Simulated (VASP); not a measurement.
**Dynamics of TaN at finite temperature**

Wanted: temperature and structure of TaN along a short trajectory. The start is a cell from a database of measured crystal structures.

Method: PBE with D3(BJ); plane waves and PAW (Ta, N), in VASP 6.6.1.

## (1) The starting structure

The structure is hexagonal, space group P6/mmm (No. 191). Conventional cell: a = 5.191 Å, b = 5.191 Å, c = 2.908 Å, α = 90.00°, β = 90.00°, γ = 120.00°. Nearest to Ta lie 6 N at 2.09 Å. Nearest to Ta lie 6 N at 2.60 Å. N has 6 Ta at 2.09 to 2.60 Å nearest. Farther neighbours and most contacts between anions are not listed.

As a file:

```xyz
6
Lattice="5.1910 0.0000 0.0000 -2.5955 4.4955 0.0000 0.0000 0.0000 2.9080" Properties=species:S:1:pos:R:3 pbc="T T T"
Ta    2.5955    1.4985    1.4540
Ta    0.0000    2.9970    1.4540
Ta    0.0000    0.0000    0.0000
N    -1.2977    2.2478    0.0000
N     1.2977    2.2478    0.0000
N     2.5955    0.0000    0.0000
```

## (2) Relax the host

First cell and atoms are relaxed at a raised cutoff, so that later runs start from this functional's own cell.

The input, INCAR:

```
SYSTEM = TaN
PREC = Accurate
ENCUT = 520
EDIFF = 1E-06
NELM = 120
ISMEAR = 0
SIGMA = 0.1
LREAL = .FALSE.
ALGO = Normal
GGA = PE
IVDW = 12
NBANDS = 21
LORBIT = 11
LWAVE = .FALSE.
LCHARG = .FALSE.
KPAR = 4
IBRION = 2
NSW = 40
ISIF = 3
EDIFFG = -0.02
POTIM = 0.4
```

The input, POSCAR:

```
TaN
1.0
    5.1910000000      0.0000000000      0.0000000000
   -2.5955000000      4.4955378710      0.0000000000
    0.0000000000      0.0000000000      2.9080000000
Ta N
3 3
Direct
    0.6666666667      0.3333333333      0.5000000000
    0.3333333333      0.6666666667      0.5000000000
    0.0000000000      0.0000000000      0.0000000000
    0.0000000000      0.5000000000      0.0000000000
    0.5000000000      0.5000000000      0.0000000000
    0.5000000000      0.0000000000      0.0000000000
```

The input, KPOINTS:

```
Automatic mesh
0
Gamma
4 4 7
0 0 0
```

PAW data sets: Ta and N (PBE family, release 64).

The run is started by

```bash
$ mpirun -np 4 vasp_std
```

What it wrote:

```text
[banner, memory and clock lines left out]
running    4 mpi-ranks, on    1 nodes
 distrk:  each k-point on    1 cores,    4 groups
 distr:  one band on    1 cores,    1 groups

 POSCAR found type information on POSCAR TaN
 POSCAR found :  2 types and       6 ions
 LDA part: xc-table for (Slater+PW92), standard interpolation
 POSCAR, INCAR and KPOINTS ok, starting setup
 FFT: planning ... GRIDC
 FFT: planning ... GRID_SOFT
 FFT: planning ... GRID
 WAVECAR not read
 entering main loop
       N       E                     dE             d eps       ncg     rms          rms(c)
DAV:   1     0.128764060681E+03    0.12876E+03   -0.14373E+04   672   0.131E+03
DAV:   2    -0.636924197763E+02   -0.19246E+03   -0.18401E+03   916   0.265E+02
DAV:   3    -0.756017390745E+02   -0.11909E+02   -0.11724E+02   904   0.704E+01
DAV:   4    -0.757993298298E+02   -0.19759E+00   -0.19570E+00   947   0.850E+00
DAV:   5    -0.758024779892E+02   -0.31482E-02   -0.31399E-02   948   0.882E-01    0.467E+01
DAV:   6    -0.656898650720E+02    0.10113E+02   -0.58745E+01   880   0.411E+01    0.204E+01
DAV:   7    -0.651689046106E+02    0.52096E+00   -0.47180E+00   924   0.125E+01    0.114E+01
DAV:   8    -0.649611932106E+02    0.20771E+00   -0.85720E-01   937   0.475E+00    0.311E+00
DAV:   9    -0.649277938680E+02    0.33399E-01   -0.11193E-01   909   0.159E+00    0.498E-01
DAV:  10    -0.649271637360E+02    0.63013E-03   -0.14853E-02   947   0.678E-01    0.209E-01
DAV:  11    -0.649266797943E+02    0.48394E-03   -0.33709E-03   865   0.320E-01    0.410E-02
DAV:  12    -0.649266696461E+02    0.10148E-04   -0.14887E-04   904   0.848E-02    0.157E-02
DAV:  13    -0.649266699525E+02   -0.30636E-06   -0.10306E-05   945   0.187E-02    0.584E-03
DAV:  14    -0.649266697627E+02    0.18975E-06   -0.13588E-06   571   0.679E-03
   1 F= -.67584114E+02 E0= -.67580546E+02  d E =-.675841E+02
 curvature:   0.00 expect dE= 0.000E+00 dE for cont linesearch  0.000E+00
 trial: gam= 0.00000 g(F)=  0.121E-49 g(S)=  0.400E-01 ort = 0.000E+00 (trialstep = 0.100E+01)
 search vector abs. value=  0.400E-01
 bond charge predicted
       N       E                     dE             d eps       ncg     rms          rms(c)
DAV:   1    -0.650407021439E+02   -0.11403E+00   -0.14960E+00   672   0.895E+00    0.281E+00
DAV:   2    -0.649958736831E+02    0.44828E-01   -0.19919E-01   849   0.265E+00    0.168E+00
DAV:   3    -0.649918312946E+02    0.40424E-02   -0.16668E-02   906   0.786E-01    0.881E-01
DAV:   4    -0.649903352567E+02    0.14960E-02   -0.63175E-03   916   0.393E-01    0.137E-01
DAV:   5    -0.649900964040E+02    0.23885E-03   -0.93362E-04   919   0.149E-01    0.543E-02
DAV:   6    -0.649900963793E+02    0.24734E-07   -0.13973E-04   901   0.600E-02    0.260E-02
DAV:   7    -0.649900872787E+02    0.91006E-05   -0.50171E-05   871   0.377E-02    0.297E-03
DAV:   8    -0.649900876613E+02   -0.38256E-06   -0.14189E-06   534   0.869E-03
   2 F= -.67572364E+02 E0= -.67568785E+02  d E =0.117507E-01
 trial-energy change:    0.011751  1 .order    0.011054   -0.039967    0.062075
 step:   0.3820(harm=  0.3917)  dis= 0.00000  next Energy=   -67.591709 (dE=-0.759E-02)
 bond charge predicted
       N       E                     dE             d eps       ncg     rms          rms(c)
DAV:   1    -0.649823350606E+02    0.77522E-02   -0.57686E-01   672   0.561E+00    0.172E+00
DAV:   2    -0.649653308772E+02    0.17004E-01   -0.74756E-02   839   0.164E+00    0.104E+00
DAV:   3    -0.649638336175E+02    0.14973E-02   -0.60926E-03   878   0.485E-01    0.539E-01
DAV:   4    -0.649633127683E+02    0.52085E-03   -0.21740E-03   909   0.235E-01    0.773E-02
DAV:   5    -0.649632459623E+02    0.66806E-04   -0.30456E-04   932   0.868E-02    0.343E-02
DAV:   6    -0.649632512759E+02   -0.53136E-05   -0.45459E-05   891   0.346E-02    0.151E-02
DAV:   7    -0.649632489223E+02    0.23536E-05   -0.15835E-05   843   0.217E-02    0.176E-03
DAV:   8    -0.649632487319E+02    0.19040E-06   -0.47591E-07   491   0.506E-03
   3 F= -.67591643E+02 E0= -.67588071E+02  d E =-.752868E-02
 curvature:  -0.20 expect dE=-0.506E-03 dE for cont linesearch -0.913E-07
 trial: gam= 0.06126 g(F)=  0.249E-48 g(S)=  0.258E-02 ort = 0.136E-03 (trialstep = 0.876E+00)
 search vector abs. value=  0.275E-02
 bond charge predicted
       N       E                     dE             d eps       ncg     rms          rms(c)
DAV:   1    -0.649672612736E+02   -0.40124E-02   -0.93291E-02   672   0.221E+00    0.181E-01
DAV:   2    -0.649667143089E+02    0.54696E-03   -0.24059E-03   932   0.301E-01    0.109E-01
DAV:   3    -0.649665206008E+02    0.19371E-03   -0.34002E-04   956   0.933E-02    0.536E-02
DAV:   4    -0.649664675703E+02    0.53031E-04   -0.14919E-04   922   0.708E-02    0.215E-02
DAV:   5    -0.649664670501E+02    0.52017E-06   -0.10506E-05   915   0.200E-02    0.744E-03
DAV:   6    -0.649664670502E+02   -0.87766E-10   -0.35247E-07   491   0.419E-03
   4 F= -.67592726E+02 E0= -.67589137E+02  d E =-.108326E-02
 trial-energy change:   -0.001083  1 .order   -0.001083   -0.002273    0.000107
 step:   0.8371(harm=  0.8371)  dis= 0.00000  next Energy=   -67.592728 (dE=-0.109E-02)
 reached required accuracy - stopping structural energy minimisation
```

Elapsed: 13 s, on 4 MPI ranks of Intel Xeon 6975P-C (Granite Rapids), shared host; peak memory 0.86 GiB.

The logs omit lines about the potential files and the build; timing stands in the text.

From OUTCAR (step 2):

```text
ion  position               nearest neighbor table
   1  0.667  0.333  0.500-   6 2.09   6 2.09   4 2.09   4 2.09   5 2.09   5 2.09   2 3.00   2 3.00
                             2 3.00   3 3.33   3 3.33   3 3.33   3 3.33   3 3.33   3 3.33
   2  0.333  0.667  0.500-   6 2.09   6 2.09   4 2.09   4 2.09   5 2.09   5 2.09   1 3.00   1 3.00
                             1 3.00   3 3.33   3 3.33   3 3.33   3 3.33   3 3.33   3 3.33
   3  0.000  0.000  0.000-   4 2.60   5 2.60   4 2.60   5 2.60   6 2.60   6 2.60   2 3.33   2 3.33
                             1 3.33   1 3.33   2 3.33   1 3.33   2 3.33   1 3.33   2 3.33   1 3.33
   4  0.000  0.500  0.000-   1 2.09   2 2.09   1 2.09   2 2.09   3 2.60   3 2.60
   5  0.500  0.500  0.000-   1 2.09   2 2.09   1 2.09   2 2.09   3 2.60   3 2.60
   6  0.500  0.000  0.000-   1 2.09   2 2.09   1 2.09   2 2.09   3 2.60   3 2.60

  LATTYP: Found a hexagonal cell.
 ALAT       =     5.1910000000
 C/A-ratio  =     0.5602003468

 Subroutine GETGRP returns: Found 24 space group operations
 (whereof 24 operations were pure point group operations)

The static configuration has the point symmetry D_6h.

 Found     16 irreducible k-points:

   k-points           NKPTS =     16   k-points in BZ     NKDIM =     16   number of bands    NBANDS=     21

   dimension x,y,z NGX =    40 NGY =   40 NGZ =   24
   dimension x,y,z NGXF=    80 NGYF=   80 NGZF=   48

   ENCUT  =  520.0 eV  38.22 Ry    6.18 a.u.   9.65  9.65  5.41*2*pi/ulx,y,z

   NELECT =      30.0000    total number of electrons

 k-points in reciprocal lattice and weights: Automatic mesh
   0.00000000  0.00000000  0.00000000       0.009
   0.25000000  0.00000000  0.00000000       0.054
   0.50000000  0.00000000  0.00000000       0.027
   0.25000000  0.25000000  0.00000000       0.054
   0.00000000  0.00000000  0.14285714       0.018
   0.25000000  0.00000000  0.14285714       0.107
   0.50000000  0.00000000  0.14285714       0.054
   0.25000000  0.25000000  0.14285714       0.107
   0.00000000  0.00000000  0.28571429       0.018
[...]
0.50000000  0.00000000  0.42857143       0.054
   0.25000000  0.25000000  0.42857143       0.107

 Edisp (eV)   -2.62839

 average (electrostatic) potential at core
       1 -34.6878       2 -34.6878       3 -34.4742       4 -61.6637       5 -61.6637
       6 -61.6637

 E-fermi :   8.3523

 k-point     1 :       0.0000    0.0000    0.0000
  band No.  band energies     occupation
    ...
     12       5.2475      2.00000
     13       5.7958      2.00000
     14       6.2047      2.00000
     15       7.0468      2.00000
     16       7.0468      2.00000
     17       9.1476      0.00000
     18       9.1476      0.00000
     19       9.4451      0.00000
     20      10.4057      0.00000
     21      10.4057      0.00000

 k-point     2 :       0.2500    0.0000    0.0000
  band No.  band energies     occupation
    ...
     11       4.3350      2.00000
     12       4.5076      2.00000
     13       5.3005      2.00000
     14       6.7878      2.00000
     15       7.6134      2.00000
     16       9.0065      0.00000
     17       9.1539      0.00000
     18       9.5050      0.00000
     19       9.9764      0.00000
     20      10.7604      0.00000
    ...

 k-point     3 :       0.5000    0.0000    0.0000
  band No.  band energies     occupation
    ...
     11       3.7339      2.00000
     12       4.9027      2.00000
     13       5.3429      2.00000
     14       6.6043      2.00000
     15       7.5705      2.00000
     16       9.5887      0.00000
     17      10.1186      0.00000
     18      10.1221      0.00000
     19      10.5584      0.00000
     20      10.6930      0.00000
    ...

 Edisp (eV)   -2.62626

  Total      -0.00398    -0.00398     0.03414     0.00000     0.00000     0.00000
  in kB      -0.09298    -0.09298     0.79685     0.00000     0.00000     0.00000
  external pressure =        0.20 kB  Pullay stress =        0.00 kB

  energy-cutoff  :      520.00
  volume of cell :       68.64
      direct lattice vectors                 reciprocal lattice vectors
     5.219983631  0.000000000  0.000000000     0.191571482  0.110603847  0.000000000
    -2.609991816  4.520638432  0.000000000     0.000000000  0.221207693  0.000000000
    -0.000000000 -0.000000000  2.908564170     0.000000000 -0.000000000  0.343812253

 POSITION                                       TOTAL-FORCE (eV/Angst)
 -----------------------------------------------------------------------------------
      2.60999      1.50688      1.45428         0.000000     -0.000000     -0.000000
     -0.00000      3.01376      1.45428        -0.000000      0.000000      0.000000
     -0.00000     -0.00000      2.90856         0.000000      0.000000      0.000000
     -1.30500      2.26032      2.90856         0.000000     -0.000000      0.000000
      1.30500      2.26032      2.90856         0.000000     -0.000000      0.000000
      2.60999     -0.00000      2.90856         0.000000     -0.000000      0.000000
 -----------------------------------------------------------------------------------
    total drift:                               -0.000000      0.000000      0.000000

  FREE ENERGIE OF THE ION-ELECTRON SYSTEM (eV)
  ---------------------------------------------------
  free  energy   TOTEN  =       -67.5927263197 eV

  energy  without entropy=      -67.5855473869  energy(sigma->0) =      -67.58913685

 reached required accuracy - stopping structural energy minimisation

 total charge
# of ion       s       p       d       tot
------------------------------------------
    1        0.630   1.093   3.714   5.437
    2        0.630   1.093   3.714   5.437
    3        0.547   0.548   3.056   4.151
    4        1.251   2.545   0.000   3.796
    5        1.251   2.545   0.000   3.796
    6        1.251   2.545   0.000   3.796
--------------------------------------------------
tot          5.560  10.371  10.484  26.415

[... 3 further parts left out ...]
```

CONTCAR:

```
TaN
   1.00000000000000
     5.2199836310574419    0.0000000000000000    0.0000000000000000
    -2.6099918155287209    4.5206384317889050    0.0000000000000000
    -0.0000000000000000   -0.0000000000000000    2.9085641703767990
  Ta              N
     3     3
Direct
     0.6666666667000030    0.3333333332999970    0.5000000000000000
     0.3333333332999970    0.6666666667000030    0.5000000000000000
     0.0000000000000000    0.0000000000000000    1.0000000000000000
     0.0000000000000000    0.5000000000000000    1.0000000000000000
     0.5000000000000000    0.5000000000000000    1.0000000000000000
     0.5000000000000000    0.0000000000000000    1.0000000000000000
```

The k-mesh is coarse for a metal. The data set Ta keeps the semicore shell frozen, which is cheaper and a little less accurate. The run keeps the 24 symmetry operations of its start, so it cannot find a distortion of lower symmetry.

Relaxation path:

| step | energy less that of the first step (eV) | largest force (eV/Å) | pressure (GPa) | volume (Å³) |
| --- | --- | --- | --- | --- |
| 1 | 0.0000 | 0.0000 | 3.37 | 67.86 |
| 2 | 0.0118 | 0.0000 | -5.35 | 69.75 |
| 3 | -0.0075 | 0.0000 | -0.09 | 68.58 |
| 4 | -0.0086 | 0.0000 | 0.02 | 68.64 |

| conventional cell, symmetrised | before | after | change |
| --- | --- | --- | --- |
| a (Å) | 5.191 | 5.220 | +0.6 % |
| b (Å) | 5.191 | 5.220 | +0.6 % |
| c (Å) | 2.908 | 2.909 | +0.0 % |
| volume (Å³/atom) | 11.31 | 11.44 | +1.1 % |

The relaxed structure:

```xyz
6
Lattice="5.2200 0.0000 0.0000 -2.6100 4.5206 0.0000 0.0000 0.0000 2.9086" Properties=species:S:1:pos:R:3 pbc="T T T"
Ta    2.6100    1.5069    1.4543
Ta    0.0000    3.0138    1.4543
Ta    0.0000    0.0000    0.0000
N    -1.3050    2.2603    0.0000
N     1.3050    2.2603    0.0000
N     2.6100    0.0000    0.0000
```

This step gave:

| Item | Value |
| --- | --- |
| electronic cycles | 36 |
| electrons | 30 |
| free energy (TOTEN) | -67.5927 eV |
| energy at zero smearing | -67.5891 eV |
| Fermi energy | 8.352 eV |
| labelled metallic, from the levels on this mesh | yes |

The run ended after 4 ionic steps, 0.009 eV below its first step, once forces and stress met EDIFFG = -0.02.

[end of part 1 of 3]

[Lines on the potential files, build, host, timing and source positions are cut from VASP's logs without a mark.]

[Logs are printed without paths, hosts, clocks, repeated set-up lines and the standing remarks that a program may print on its own settings, such as how far it seeks lower states.]

[Hosts, paths, dates, database ids (printed as entryN), source tags and the programs' standing remarks are cut or masked in the printed files.]

[Runs that stopped without an error message from VASP are left out.]
